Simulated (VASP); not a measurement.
# RbTeO3 (P1) in VASP: single point with PBEsol

Aim: the single point of RbTeO3 with PBEsol.

Everything below comes from runs of VASP 6.6.1. Logs are shortened: lines on timing, memory, paths and dates and some standing lists are left out, and cuts for length are marked.

## Step 1: The cell of the first run

The typed cell holds 5 atoms: a = 4.172 Å, b = 4.172 Å, c = 4.172 Å, α = 90.00°, β = 90.00°, γ = 90.00°.

## Step 2: Single point, PBEsol

INCAR

```
SYSTEM = RbTeO3
PREC = Accurate ; ENCUT = 520
EDIFF = 1E-6 ; ISMEAR = -1
SIGMA = 0.1 ; LREAL = .False.
LASPH = .True. ; NELM = 60
ALGO = Normal ; ISIF = 2
LWAVE = .False. ; LCHARG = .False.
GGA = PS ; NBANDS = 24
```

KPOINTS

```
Automatic mesh
0
Gamma
  5 5 5
  0 0 0
```

POSCAR

```
RbTeO3
1.0
    4.1723400000      0.0000000000      0.0000000000
    0.0000000000      4.1723400000      0.0000000000
    0.0000000000      0.0000000000      4.1723400000
Rb Te O
1 1 3
Direct
   -0.0050422746      0.0046355402      0.0060883594
    0.4865777435      0.4856421788      0.5097792664
    0.5119181262      0.4836050613      0.0240264250
    0.4927113651      0.0180893536      0.5124084621
   -0.0004178001      0.5180474799      0.5061378372
```

Potentials or basis: VASP PAW PBE potentials, release 64 (Rb_sv, Te, O).

The run is started by

```sh
$ cat potpaw_PBE.64/Rb_sv/POTCAR potpaw_PBE.64/Te/POTCAR potpaw_PBE.64/O/POTCAR > POTCAR
$ mpirun -np 1 vasp_std > vasp.out
```

OUTCAR:

```text
SYSTEM = RbTeO3
   PREC = Accurate
   ENCUT = 520
   EDIFF = 1E-6
   ISMEAR = -1
   LREAL = .False.
   LASPH = .True.
   NELM = 60
   ISIF = 2
   GGA = PS

 ion  position               nearest neighbor table
   1  0.995  0.005  0.006-   3 2.84   5 2.91   5 2.91   4 2.93   4 2.94   3 2.94   4 2.96   3 2.97
                             4 2.98   5 2.99   5 2.99   3 3.06   2 3.54   2 3.56   2 3.58   2 3.60
   2  0.487  0.486  0.510-   4 1.95   3 2.03   5 2.04   5 2.14   3 2.15   4 2.22   1 3.54   1 3.56
                             1 3.58   1 3.60   1 3.63   1 3.65   1 3.67   1 3.69
   3  0.512  0.484  0.024-   2 2.03   2 2.15   1 2.84   1 2.94   1 2.97   1 3.06
   4  0.493  0.018  0.512-   2 1.95   2 2.22   1 2.93   1 2.94   1 2.96   1 2.98
   5  1.000  0.518  0.506-   2 2.04   2 2.14   1 2.91   1 2.91   1 2.99   1 2.99

  LATTYP: Found a simple cubic cell.
 ALAT       =     4.1723400000

  Lattice vectors:

 A1 = (   4.1723400000,   0.0000000000,   0.0000000000)
 A2 = (   0.0000000000,   4.1723400000,   0.0000000000)
 A3 = (   0.0000000000,   0.0000000000,   4.1723400000)

Analysis of symmetry for initial positions (statically):
=====================================================================
 Subroutine PRICEL returns:
 Original cell was already a primitive cell.

 Routine SETGRP: Setting up the symmetry group for a
 simple cubic supercell.

 Subroutine GETGRP returns: Found  1 space group operations
 (whereof  1 operations were pure point group operations)
 out of a pool of 48 trial point group operations.

The static configuration has the point symmetry C_1 .

Analysis of symmetry for dynamics (positions and initial velocities):
=====================================================================
 Subroutine PRICEL returns:
 Original cell was already a primitive cell.

 Routine SETGRP: Setting up the symmetry group for a
 simple cubic supercell.

 Subroutine GETGRP returns: Found  1 space group operations
 (whereof  1 operations were pure point group operations)
 out of a pool of 48 trial point group operations.

The dynamic configuration has the point symmetry C_1 .

 Subroutine INISYM returns: Found  1 space group operations
 (whereof  1 operations are pure point group operations),
 and found     1 'primitive' translations

----------------------------------------------------------------------------------------

                                     Primitive cell

  volume of cell :      72.6339

  direct lattice vectors                    reciprocal lattice vectors
     4.172340000  0.000000000  0.000000000     0.239673660  0.000000000  0.000000000
     0.000000000  4.172340000  0.000000000     0.000000000  0.239673660  0.000000000
     0.000000000  0.000000000  4.172340000     0.000000000  0.000000000  0.239673660

  length of vectors
     4.172340000  4.172340000  4.172340000     0.239673660  0.239673660  0.239673660

  position of ions in fractional coordinates (direct lattice)
     0.994957725  0.004635540  0.006088359
     0.486577743  0.485642179  0.509779266
     0.511918126  0.483605061  0.024026425
     0.492711365  0.018089354  0.512408462
     0.999582200  0.518047480  0.506137837

  ion indices of the primitive-cell ions
   primitive index   ion index
                 1           1
                 2           2
                 3           3
                 4           4
                 5           5

----------------------------------------------------------------------------------------

 KPOINTS: Automatic mesh

Automatic generation of k-mesh.
 Grid dimensions read from file:
 generate k-points for:    5    5    5

 Generating k-lattice:

  Cartesian coordinates                     Fractional coordinates (reciprocal lattice)
     0.047934732  0.000000000  0.000000000     0.200000000  0.000000000  0.000000000
     0.000000000  0.047934732  0.000000000     0.000000000  0.200000000  0.000000000
     0.000000000  0.000000000  0.047934732     0.000000000  0.000000000  0.200000000

  Length of vectors
     0.047934732  0.047934732  0.047934732

  Shift w.r.t. Gamma in fractional coordinates (k-lattice)
     0.000000000  0.000000000  0.000000000

 Subroutine IBZKPT returns following result:
 ===========================================

 Found     63 irreducible k-points:

 Following reciprocal coordinates:
            Coordinates               Weight
  0.000000  0.000000  0.000000      1.000000
  0.200000  0.000000  0.000000      2.000000
  0.000000  0.200000  0.000000      2.000000
  0.000000  0.000000  0.200000      2.000000
  0.400000  0.000000  0.000000      2.000000
  0.000000  0.400000  0.000000      2.000000
[... 16 lines left out ...]
  0.000000 -0.200000  0.400000      2.000000
  0.400000 -0.200000  0.000000      2.000000
 [... further k-points ...]
   k-points           NKPTS =     63   k-points in BZ     NKDIM =     63   number of bands    NBANDS=     24
   number of dos      NEDOS =    301   number of ions     NIONS =      5
   total plane-waves  NPLWV =  32768
   dimension x,y,z NGX =    32 NGY =   32 NGZ =   32
   dimension x,y,z NGXF=    64 NGYF=   64 NGZF=   64
   ions per type =               1   1   3
   NGX,Y,Z   is equivalent  to a cutoff of  12.75, 12.75, 12.75 a.u.
   NGXF,Y,Z  is equivalent  to a cutoff of  25.50, 25.50, 25.50 a.u.
 SYSTEM =  RbTeO3
   PREC   = accura    normal or accurate (medium, high low for compatibility)
   ISTART =      0    job   : 0-new  1-cont  2-samecut
   ICHARG =      2    charge: 1-file 2-atom 10-const
   ISPIN  =      1    spin polarized calculation?
   LNONCOLLINEAR =      F non collinear calculations
   LSORBIT =      F    spin-orbit coupling
   LASPH  =      T    aspherical Exc in radial PAW
   ENCUT  =  520.0 eV  38.22 Ry    6.18 a.u.   7.76  7.76  7.76*2*pi/ulx,y,z
   NELM   =     60;   NELMIN=  2; NELMDL= -5     # of ELM steps
   EDIFF  = 0.1E-05   stopping-criterion for ELM
   LREAL  =      F    real-space projection
   EDIFFG = 0.1E-04   stopping-criterion for IOM
   NSW    =      0    number of steps for IOM
   IBRION =     -1    ionic relax: 0-MD 1-quasi-New 2-CG
   NFREE  =      0    steps in history (QN), initial steepest desc. (CG)
   ISIF   =      2    stress and relaxation
   ISYM   =      2    0-nonsym 1-usesym 2-fastsym
   POTIM  = 0.5000    time-step for ionic-motion
   TEBEG  =    0.0;   TEEND  =   0.0 temperature during run
   PSTRESS=    0.0 pullay stress
   NELECT =      33.0000    total number of electrons
   NUPDOWN=      -1.0000    fix difference up-down
   EMIN   =  10.00;   EMAX   =-10.00  energy-range for DOS
   EFERMI =   0.00;   METHOD = LEGACY
   ISMEAR =    -1;   SIGMA  =   0.10  broadening in eV -4-tet -1-fermi 0-gaus
   EFERMI_NEDOS =   21; number of points for ismear=-14 and -15
   IALGO  =     38    algorithm
   IMIX   =      4    mixing-type and parameters
     AMIX     =   0.40;   BMIX     =  1.00
     AMIX_MAG =   1.60;   BMIX_MAG =  1.00
  volume/ion in A,a.u.               =      14.53        98.03
  Fermi-wavevector in a.u.,A,eV,Ry     =   1.258538  2.378293 21.550523  1.583919
  Thomas-Fermi vector in A             =   2.392143
   LORBIT       =      0    0 simple, 1 ext, 2 COOP (PROOUT), +10 PAW based schemes
   GGA     = PS    functional components
   LHFCALC =     F    Hartree Fock is set to
   AEXX    =    0.0000 exact exchange contribution
   IVDW    =     0    specifies the selected vdW correction
   LEPSILON=     F    determine dielectric tensor
   LRPA    =     F    only Hartree local field effects (RPA)
 non-spin polarized calculation
  energy-cutoff  :      520.00
  volume of cell :       72.63
 maximum number of plane-waves:      1961
   NGX = 15   NGY = 15   NGZ = 15

 number of electron      33.0000001 magnetization

 Free energy of the ion-electron system (eV)
  ---------------------------------------------------
  ext. energy  EPLUGINS =         0.00000000
  ---------------------------------------------------
  free energy    TOTEN  =       -26.39565393 eV

  energy without entropy =      -26.34851958  energy(sigma->0) =      -26.37208675

 E-fermi :   3.8667     XC(G=0): -10.6378

 val. band max:        3.8613221911   @ k =  -0.2000   0.2000   0.4000
 cond. band min:       3.8838474394   @ k =  -0.4000   0.2000   0.2000
 fundamental gap:      0.0225252483
 Fermi energy:         3.8667263830

 k-point     1 :       0.0000    0.0000    0.0000
  band No.  band energies     occupation
      1     -20.4250      2.00000
      2     -15.6035      2.00000
      3     -12.9479      2.00000
      4     -12.8598      2.00000
      5      -4.9547      2.00000
      6      -4.9487      2.00000
[... 16 lines left out ...]
     23      12.1375      0.00000
     24      12.6527      0.00000

 k-point     2 :       0.2000    0.0000    0.0000
  band No.  band energies     occupation
      1     -20.4055      2.00000
      2     -15.4899      2.00000
      3     -13.1542      2.00000
      4     -12.8973      2.00000
      5      -4.9623      2.00000
      6      -4.8304      2.00000
[... 16 lines left out ...]
     23      12.1446      0.00000
     24      12.4581      0.00000

 k-point     3 :       0.0000    0.2000    0.0000
  band No.  band energies     occupation
      1     -20.4058      2.00000
      2     -15.4857      2.00000
      3     -13.2076      2.00000
      4     -12.8492      2.00000
      5      -4.9458      2.00000
      6      -4.8372      2.00000
[... 16 lines left out ...]
     23      11.9987      0.00000
     24      12.4976      0.00000
[... 514 lines left out ...]
 k-point    23 :       0.0000   -0.2000    0.4000
  band No.  band energies     occupation
      1     -20.3614      2.00000
      2     -15.0734      2.00000
      3     -13.6144      2.00000
      4     -13.1112      2.00000
      5      -6.4020      2.00000
      6      -4.6741      2.00000
[... 16 lines left out ...]
     23      13.4060      0.00000
     24      13.5165      0.00000

 k-point    24 :       0.4000   -0.2000    0.0000
  band No.  band energies     occupation
      1     -20.3612      2.00000
      2     -15.0816      2.00000
      3     -13.6283      2.00000
      4     -13.0790      2.00000
      5      -6.4093      2.00000
      6      -4.6791      2.00000
[... 16 lines left out ...]
     23      13.3677      0.00000
     24      13.4907      0.00000

 [... further k-points ...]
[... 5 lines left out ...]
  --------------------------------------------------------------------------------------
  -------------------------------------------------------------------------------------
  Total       -1.6851316     -0.2387767     -1.5104774      0.0385076     -0.1013585      0.0388119
  in kB      -37.1710939     -5.2670017    -33.3185222      0.8494118     -2.2357933      0.8561235
  external PRESSURE =     -25.2522059 kB  Pullay stress =       0.0000000 kB

 VOLUME and BASIS-vectors are now :
 -----------------------------------------------------------------------------
  energy-cutoff  :      520.00
  volume of cell :       72.63
      direct lattice vectors                 reciprocal lattice vectors
     4.172340000  0.000000000  0.000000000     0.239673660  0.000000000  0.000000000
     0.000000000  4.172340000  0.000000000     0.000000000  0.239673660  0.000000000
     0.000000000  0.000000000  4.172340000     0.000000000  0.000000000  0.239673660

 POSITION                                       TOTAL-FORCE (eV/Angst)
 -----------------------------------------------------------------------------------
      4.15130      0.01934      0.02540        -0.006240     -0.180069      0.072338
      2.03017      2.02626      2.12697         0.029188      0.089861     -0.212832
      2.13590      2.01776      0.10025        -0.236356      0.302047     -0.048152
      2.05576      0.07547      2.13794         0.017593     -0.056061      0.057573
      4.17060      2.16147      2.11178         0.195815     -0.155779      0.131073
 -----------------------------------------------------------------------------------
    total drift:                                0.000023     -0.000049      0.000197

  FREE ENERGIE OF THE ION-ELECTRON SYSTEM (eV)
  ---------------------------------------------------
  free  energy   TOTEN  =       -26.3956539251 eV

  energy  without entropy=      -26.3485195761  energy(sigma->0) =      -26.37208675
```

It took 69 s on 1 thread of Intel Xeon Platinum 8488C (Sapphire Rapids), shared host; peak memory 0.24 GiB.

What came out:

| Quantity | Value |
| --- | --- |
| Free energy | -26.3957 eV |
| Pressure | -2.5 GPa |
| Largest force | 0.387 eV/Å |
| Band gap on the k mesh | zero (an odd number of electrons rules out a gap without spin polarisation) |

Forces on the atoms (eV/Å):
```
Rb  -0.006 -0.180  0.072
Te   0.029  0.090 -0.213
O   -0.236  0.302 -0.048
O    0.018 -0.056  0.058
O    0.196 -0.156  0.131
```

Levels at points of the mesh, in eV from the Fermi level:
```
           k point  band 15  band 16  band 17  band 18  band 19  band 20
(0.00, 0.00, 0.00)    -1.49    -1.47    -1.46     6.51     6.93     6.99
```

Caveat: the PAW data sets were made with another functional, which shifts forces and pressure a little; spin-orbit coupling is left out, which moves the levels of the heavy elements; an odd number of electrons without spin polarisation forces a metal; a magnetic or distorted state may lie lower.

The gap in the log of VASP goes by the Fermi energy; the results here count the filled bands.